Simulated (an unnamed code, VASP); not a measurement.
**ZnGa2Se4 (I-4) in two plane-wave programs**

Aim: how closely do two programs agree when they are given the same cell, functional and k mesh? The cell is taken from a series of runs on this material, whose earlier steps may have relaxed, scaled, displaced or heated it; both programs get it as it stands.

Main program and level: unnamed code; plane waves, with VASP 6.6.1 beside it; r2SCAN.

### 1. Starting point

The structure is tetragonal, space group I-4 (No. 82). Conventional cell: a = 5.561 Å, b = 5.561 Å, c = 10.953 Å, α = 90.00°, β = 90.00°, γ = 90.00°. Zn has 4 Se at 2.47 Å nearest. Nearest to Ga lie 4 Se at 2.42 Å. Ga has 4 Se at 2.42 Å nearest. Nearest to Se lie 2 Ga at 2.42 Å and 1 Zn at 2.47 Å. Farther neighbours and most contacts between anions are not listed.

Coordinates:

```
Zn Ga Se
1.0
    -2.78074    2.78074    5.47661
     2.78074   -2.78074    5.47661
     2.78074    2.78074   -5.47661
Zn Ga Se
1 2 4
Direct
  0.50000 0.50000 0.00000
  0.25000 0.75000 0.50000
  0.00000 0.00000 0.00000
  0.63212 0.12506 0.02155
  0.87494 0.89649 0.50707
  0.10351 0.61057 0.97845
  0.38943 0.36788 0.49293
```

### 2. VASP: relaxation of cell and atoms, r2SCAN

The relaxed volume is the usual yardstick between codes: in a stiff, nearly cubic crystal its relative difference is about their pressure difference at one cell divided by the bulk modulus.

Lines of VASP's logs that name or quote its potential files are left out.

INCAR

```
SYSTEM = ZnGa2Se4
PREC = Accurate
ENCUT = 550
EDIFF = 1E-07
NELM = 120
ISMEAR = -1
SIGMA = 0.01
LREAL = .FALSE.
ALGO = Normal
METAGGA = R2SCAN
LASPH = .TRUE.
NBANDS = 38
LORBIT = 11
LWAVE = .FALSE.
LCHARG = .FALSE.
ISIF = 3
IBRION = 2
NSW = 80
EDIFFG = -0.005
GGA_COMPAT = .FALSE.
NELMIN = 4
EFERMI = MIDGAP
LMIXTAU = .TRUE.
KPAR = 2
```

POSCAR

```
ZnGa2Se4
1.0
   -2.7807390000      2.7807390000      5.4766110000
    2.7807390000     -2.7807390000      5.4766110000
    2.7807390000      2.7807390000     -5.4766110000
Zn Ga Se
1 2 4
Direct
    0.5000000000      0.5000000000      0.0000000000
    0.2499999544      0.7499999544      0.5000000000
    0.0000000000      0.0000000000      0.0000000000
    0.6321246547      0.1250572888      0.0215518249
    0.8749427112      0.8964945360      0.5070673659
    0.1035054640      0.6105728299      0.9784481751
    0.3894269903      0.3678753453      0.4929324543
```

KPOINTS

```
Automatic mesh
0
Gamma
7 7 7
0 0 0
```

Potentials, in the order of the species: Zn, Ga_d and Se (PBE family, release 64).

Launch:

```bash
mpirun -np 2 vasp_std
```

Numbers of over 12 decimals in the logs are rounded to 6 here.

Output:

```text
[banner, memory and clock lines left out]
running    2 mpi-ranks, on    1 nodes
 distrk:  each k-point on    1 cores,    2 groups
 distr:  one band on    1 cores,    1 groups

 POSCAR found type information on POSCAR ZnGaSe
 POSCAR found :  3 types and       7 ions
|                                                                             |
|               ----> ADVICE to this user running VASP <----                  |
|                                                                             |
|     You enforced a specific xc type in the INCAR file but a different       |
|     [... a line on the potential file left out ...]
|     I HOPE YOU KNOW WHAT YOU ARE DOING!                                     |
|                                                                             |

 LDA part: xc-table for (None), standard interpolation
 POSCAR, INCAR and KPOINTS ok, starting setup
 FFT: planning ... GRIDC
 FFT: planning ... GRID_SOFT
 FFT: planning ... GRID
 WAVECAR not read
 entering main loop
       N       E                     dE             d eps       ncg     rms          rms(c)
DAV:   1     0.493376385011E+03    0.49338E+03   -0.29683E+04  4174   0.219E+03
DAV:   2    -0.158059593171E+02   -0.50918E+03   -0.49028E+03  4338   0.563E+02
DAV:   3    -0.987087460474E+02   -0.82903E+02   -0.80416E+02  4610   0.173E+02
DAV:   4    -0.103202550273E+03   -0.44938E+01   -0.44675E+01  4990   0.421E+01
DAV:   5    -0.103292190344E+03   -0.89640E-01   -0.89559E-01  4586   0.562E+00    0.826E+00
DAV:   6    -0.972060595893E+02    0.60861E+01   -0.35227E+00  5178   0.449E+01    0.641E+00
DAV:   7    -0.930984990314E+02    0.41076E+01   -0.17155E+00  4302   0.106E+01    0.273E+00
DAV:   8    -0.942943530947E+02   -0.11959E+01   -0.13872E+00  4330   0.657E+00    0.937E-01
DAV:   9    -0.944027704043E+02   -0.10842E+00   -0.13719E-01  4354   0.311E+00    0.760E-01
DAV:  10    -0.943171789774E+02    0.85591E-01   -0.78836E-02  4770   0.189E+00    0.159E-01
DAV:  11    -0.943991427405E+02   -0.81964E-01   -0.12432E-01  4072   0.258E+00    0.177E-01
DAV:  12    -0.944078182826E+02   -0.86755E-02   -0.53712E-03  4812   0.651E-01    0.172E-01
DAV:  13    -0.944054423532E+02    0.23759E-02   -0.54400E-04  5736   0.328E-01    0.226E-01
DAV:  14    -0.944058557272E+02   -0.41337E-03   -0.11826E-02  4282   0.134E+00    0.724E-02
[...]
DAV:  19    -0.944109223694E+02   -0.62979E-05   -0.21156E-05  4246   0.394E-02    0.318E-03
DAV:  20    -0.944109258384E+02   -0.34690E-05   -0.27823E-06  4426   0.198E-02    0.184E-03
DAV:  21    -0.944109265571E+02   -0.71865E-06   -0.36014E-07  3816   0.139E-02    0.263E-03
DAV:  22    -0.944109263413E+02    0.21572E-06   -0.34162E-07  3676   0.616E-03    0.105E-03
DAV:  23    -0.944109258305E+02    0.51080E-06   -0.48866E-08  2546   0.364E-03    0.234E-04
DAV:  24    -0.944109256790E+02    0.15150E-06   -0.23475E-08  2426   0.219E-03    0.212E-04
DAV:  25    -0.944109255716E+02    0.10740E-06   -0.27309E-08  2324   0.246E-03    0.339E-04
DAV:  26    -0.944109255819E+02   -0.10265E-07   -0.79516E-09  2210   0.165E-03
   1 F= -.94410926E+02 E0= -.94410926E+02  d E =-.944109E+02
[...]
2 F= -.94410994E+02 E0= -.94410994E+02  d E =-.684090E-04
[...]
3 F= -.94410992E+02 E0= -.94410992E+02  d E =-.661890E-04
[...]
4 F= -.94411071E+02 E0= -.94411071E+02  d E =-.789392E-04
[...]
5 F= -.94411081E+02 E0= -.94411081E+02  d E =-.892301E-04
 curvature:  -0.52 expect dE=-0.905E-05 dE for cont linesearch -0.368E-05
 ZBRENT: increasing intervall
 opt :   1.6067  next Energy=   -94.411089 (dE=-0.968E-04)
 bond charge predicted
       N       E                     dE             d eps       ncg     rms          rms(c)
DAV:   1    -0.944110976705E+02   -0.16601E-04   -0.89141E-04  4304   0.216E-01    0.308E-02
DAV:   2    -0.944111000805E+02   -0.24100E-05   -0.99163E-05  4758   0.140E-01    0.164E-02
DAV:   3    -0.944110963120E+02    0.37685E-05   -0.99585E-06  5076   0.394E-02    0.742E-03
DAV:   4    -0.944110961864E+02    0.12564E-06   -0.28530E-06  4676   0.248E-02    0.161E-03
DAV:   5    -0.944110957254E+02    0.46093E-06   -0.84120E-07  4180   0.120E-02    0.623E-04
DAV:   6    -0.944110955358E+02    0.18960E-06   -0.32435E-07  3778   0.509E-03    0.376E-04
DAV:   7    -0.944110954482E+02    0.87613E-07   -0.89743E-08  2472   0.319E-03
   6 F= -.94411095E+02 E0= -.94411095E+02  d E =-.103677E-03
 curvature:  -1.07 expect dE=-0.159E-04 dE for cont linesearch -0.993E-06
 trial: gam= 0.05550 g(F)=  0.433E-05 g(S)=  0.105E-04 ort = 0.101E-04 (trialstep = 0.113E+01)
 search vector abs. value=  0.163E-04
 reached required accuracy - stopping structural energy minimisation
```

Hardware: 2 MPI ranks of Intel Xeon 6975P-C (Granite Rapids), shared host.

Parts of OUTCAR (step 2):

```text
ion  position               nearest neighbor table
   1  0.500  0.500  0.000-   6 2.47   5 2.47   4 2.47   7 2.47
   2  0.250  0.750  0.500-   7 2.42   5 2.42   4 2.42   6 2.42
   3  0.000  0.000  0.000-   7 2.42   6 2.42   5 2.42   4 2.42
   4  0.632  0.125  0.022-   3 2.42   2 2.42   1 2.47
   5  0.875  0.896  0.507-   3 2.42   2 2.42   1 2.47
   6  0.104  0.611  0.978-   3 2.42   2 2.42   1 2.47
   7  0.389  0.368  0.493-   3 2.42   2 2.42   1 2.47

  LATTYP: Found a body centered tetragonal cell.
 ALAT       =     5.5614780000
 C/A-ratio  =     1.9694804151

 Subroutine GETGRP returns: Found  4 space group operations
 (whereof  4 operations were pure point group operations)

The static configuration has the point symmetry S_4 .

 Found     52 irreducible k-points:

   k-points           NKPTS =     52   k-points in BZ     NKDIM =     52   number of bands    NBANDS=     38

   dimension x,y,z NGX =    54 NGY =   54 NGZ =   54
   dimension x,y,z NGXF=   108 NGYF=  108 NGZF=  108

   ENCUT  =  550.0 eV  40.42 Ry    6.36 a.u.  12.89 12.89 12.89*2*pi/ulx,y,z

   NELECT =      62.0000    total number of electrons

 k-points in reciprocal lattice and weights: Automatic mesh
   0.00000000  0.00000000  0.00000000       0.003
   0.14285714  0.00000000 -0.00000000       0.023
   0.28571429  0.00000000 -0.00000000       0.023
   0.42857143 -0.00000000  0.00000000       0.023
   0.14285714  0.14285714 -0.00000000       0.023
   0.28571429  0.14285714 -0.00000000       0.023
  -0.28571429 -0.14285714  0.42857143       0.023
   0.42857143  0.14285714  0.00000000       0.023
  -0.42857143 -0.14285714 -0.42857143       0.023
[...]
-0.42857143  0.42857143  0.42857143       0.012
  -0.42857143 -0.42857143  0.42857143       0.006

 average (electrostatic) potential at core
       1 -41.9894       2 -72.6989       3 -72.7158       4 -59.7795       5 -59.7795
       6 -59.7795       7 -59.7795

 E-fermi :   2.9390

 k-point     1 :       0.0000    0.0000    0.0000
  band No.  band energies     occupation
    ...
     27      -0.0094      2.00000
     28      -0.0094      2.00000
     29       1.8912      2.00000
     30       1.9302      2.00000
     31       1.9302      2.00000
     32       3.9479      0.00000
     33       5.1483      0.00000
     34       5.2336      0.00000
     35       7.4220      0.00000
     36       7.4220      0.00000
    ...

 k-point     2 :       0.1429    0.0000   -0.0000
  band No.  band energies     occupation
    ...
     27      -0.0186      2.00000
     28       0.0881      2.00000
     29       1.2946      2.00000
     30       1.7581      2.00000
     31       1.8492      2.00000
     32       4.5023      0.00000
     33       5.4369      0.00000
     34       5.5024      0.00000
     35       6.7659      0.00000
     36       7.1868      0.00000
    ...

 k-point     3 :       0.2857    0.0000   -0.0000
  band No.  band energies     occupation
    ...
     27       0.1535      2.00000
     28       0.2474      2.00000
     29       0.5545      2.00000
     30       1.3586      2.00000
     31       1.6802      2.00000
     32       5.1925      0.00000
     33       5.6990      0.00000
     34       6.3119      0.00000
     35       6.5093      0.00000
     36       6.8715      0.00000
    ...

  Total        0.0168838      0.0168838     -0.0308998      0.0000046     -0.0000000     -0.0000000
  in kB        0.1595210      0.1595210     -0.2919463      0.0000436     -0.0000000     -0.0000000
  external PRESSURE =       0.0090319 kB  Pullay stress =       0.0000000 kB

  energy-cutoff  :      550.00
  volume of cell :      169.58
      direct lattice vectors                 reciprocal lattice vectors
    -2.783174264  2.783174822  5.472959139     0.000000018  0.179650968  0.091358256
     2.783174264 -2.783174822  5.472959139     0.179650968 -0.000000018  0.091358256
     2.783174822  2.783174264 -5.472959139     0.179650986  0.179650950  0.000000000

 POSITION                                       TOTAL-FORCE (eV/Angst)
 -----------------------------------------------------------------------------------
      2.78317      2.78317      0.00000        -0.000000      0.000000      0.000000
      2.78317     -0.00000      2.73648        -0.000000      0.000000      0.000000
      0.00000      0.00000     10.94592        -0.000000      0.000000      0.000000
     -1.35118      1.46926      4.02452        -0.002971      0.001695      0.003274
      1.46926      1.35118      6.92139         0.001695      0.002971     -0.003274
      4.13435      1.31391     -1.44844         0.002971     -0.001695      0.003274
      1.31391      1.43199      1.44844        -0.001695     -0.002971     -0.003274
 -----------------------------------------------------------------------------------
    total drift:                               -0.000051      0.000334      0.000227

  FREE ENERGIE OF THE ION-ELECTRON SYSTEM (eV)
  ---------------------------------------------------
  free  energy   TOTEN  =       -94.4110954482 eV

  energy  without entropy=      -94.4110954482  energy(sigma->0) =      -94.41109545

 reached required accuracy - stopping structural energy minimisation

 total charge
# of ion       s       p       d       tot
------------------------------------------
    1        0.511   0.438   9.798  10.748
    2        0.815   0.733  10.032  11.579
    3        0.814   0.729  10.031  11.575
    4        1.456   2.425   0.030   3.911
    5        1.456   2.425   0.030   3.911
    6        1.456   2.425   0.030   3.911
    7        1.456   2.425   0.030   3.911
--------------------------------------------------
tot          7.964  11.601  29.981  49.546

[... 3 further parts left out ...]
```

CONTCAR:

```
ZnGa2Se4
   1.00000000000000
    -2.7831742644359259    2.7831748220352854    5.4729591391559609
     2.7831742644359259   -2.7831748220352854    5.4729591391559609
     2.7831748220352854    2.7831742644359259   -5.4729591391559609
  Zn              Ga              Se
     1     2     4
Direct
     0.5000000000000000    0.5000000000000000    1.0000000000000000
     0.2499999544000033    0.7499999544000033    0.5000000000000000
     1.0000000000000000    1.0000000000000000    0.0000000000000000
     0.6316280414557781    0.1249329288426260    0.0212140484788541
     0.8750670711573739    0.8962811195362262    0.5066951126131521
     0.1037188804637737    0.6104139930769258    0.9787859515211459
     0.3895858271230772    0.3683719585442219    0.4933047075868508
```

[end of part 1 of 2]

[Lines on the potential files, build, host, timing and source positions are cut from VASP's logs without a mark.]

[Logs are printed without paths, hosts, clocks, repeated set-up lines and the standing remarks that a program may print on its own settings, such as how far it seeks lower states.]

[Hosts, paths, dates, database ids (printed as entryN), source tags and the programs' standing remarks are cut or masked in the printed files.]

[VASP runs that did not converge can be left out without a line of their own.]
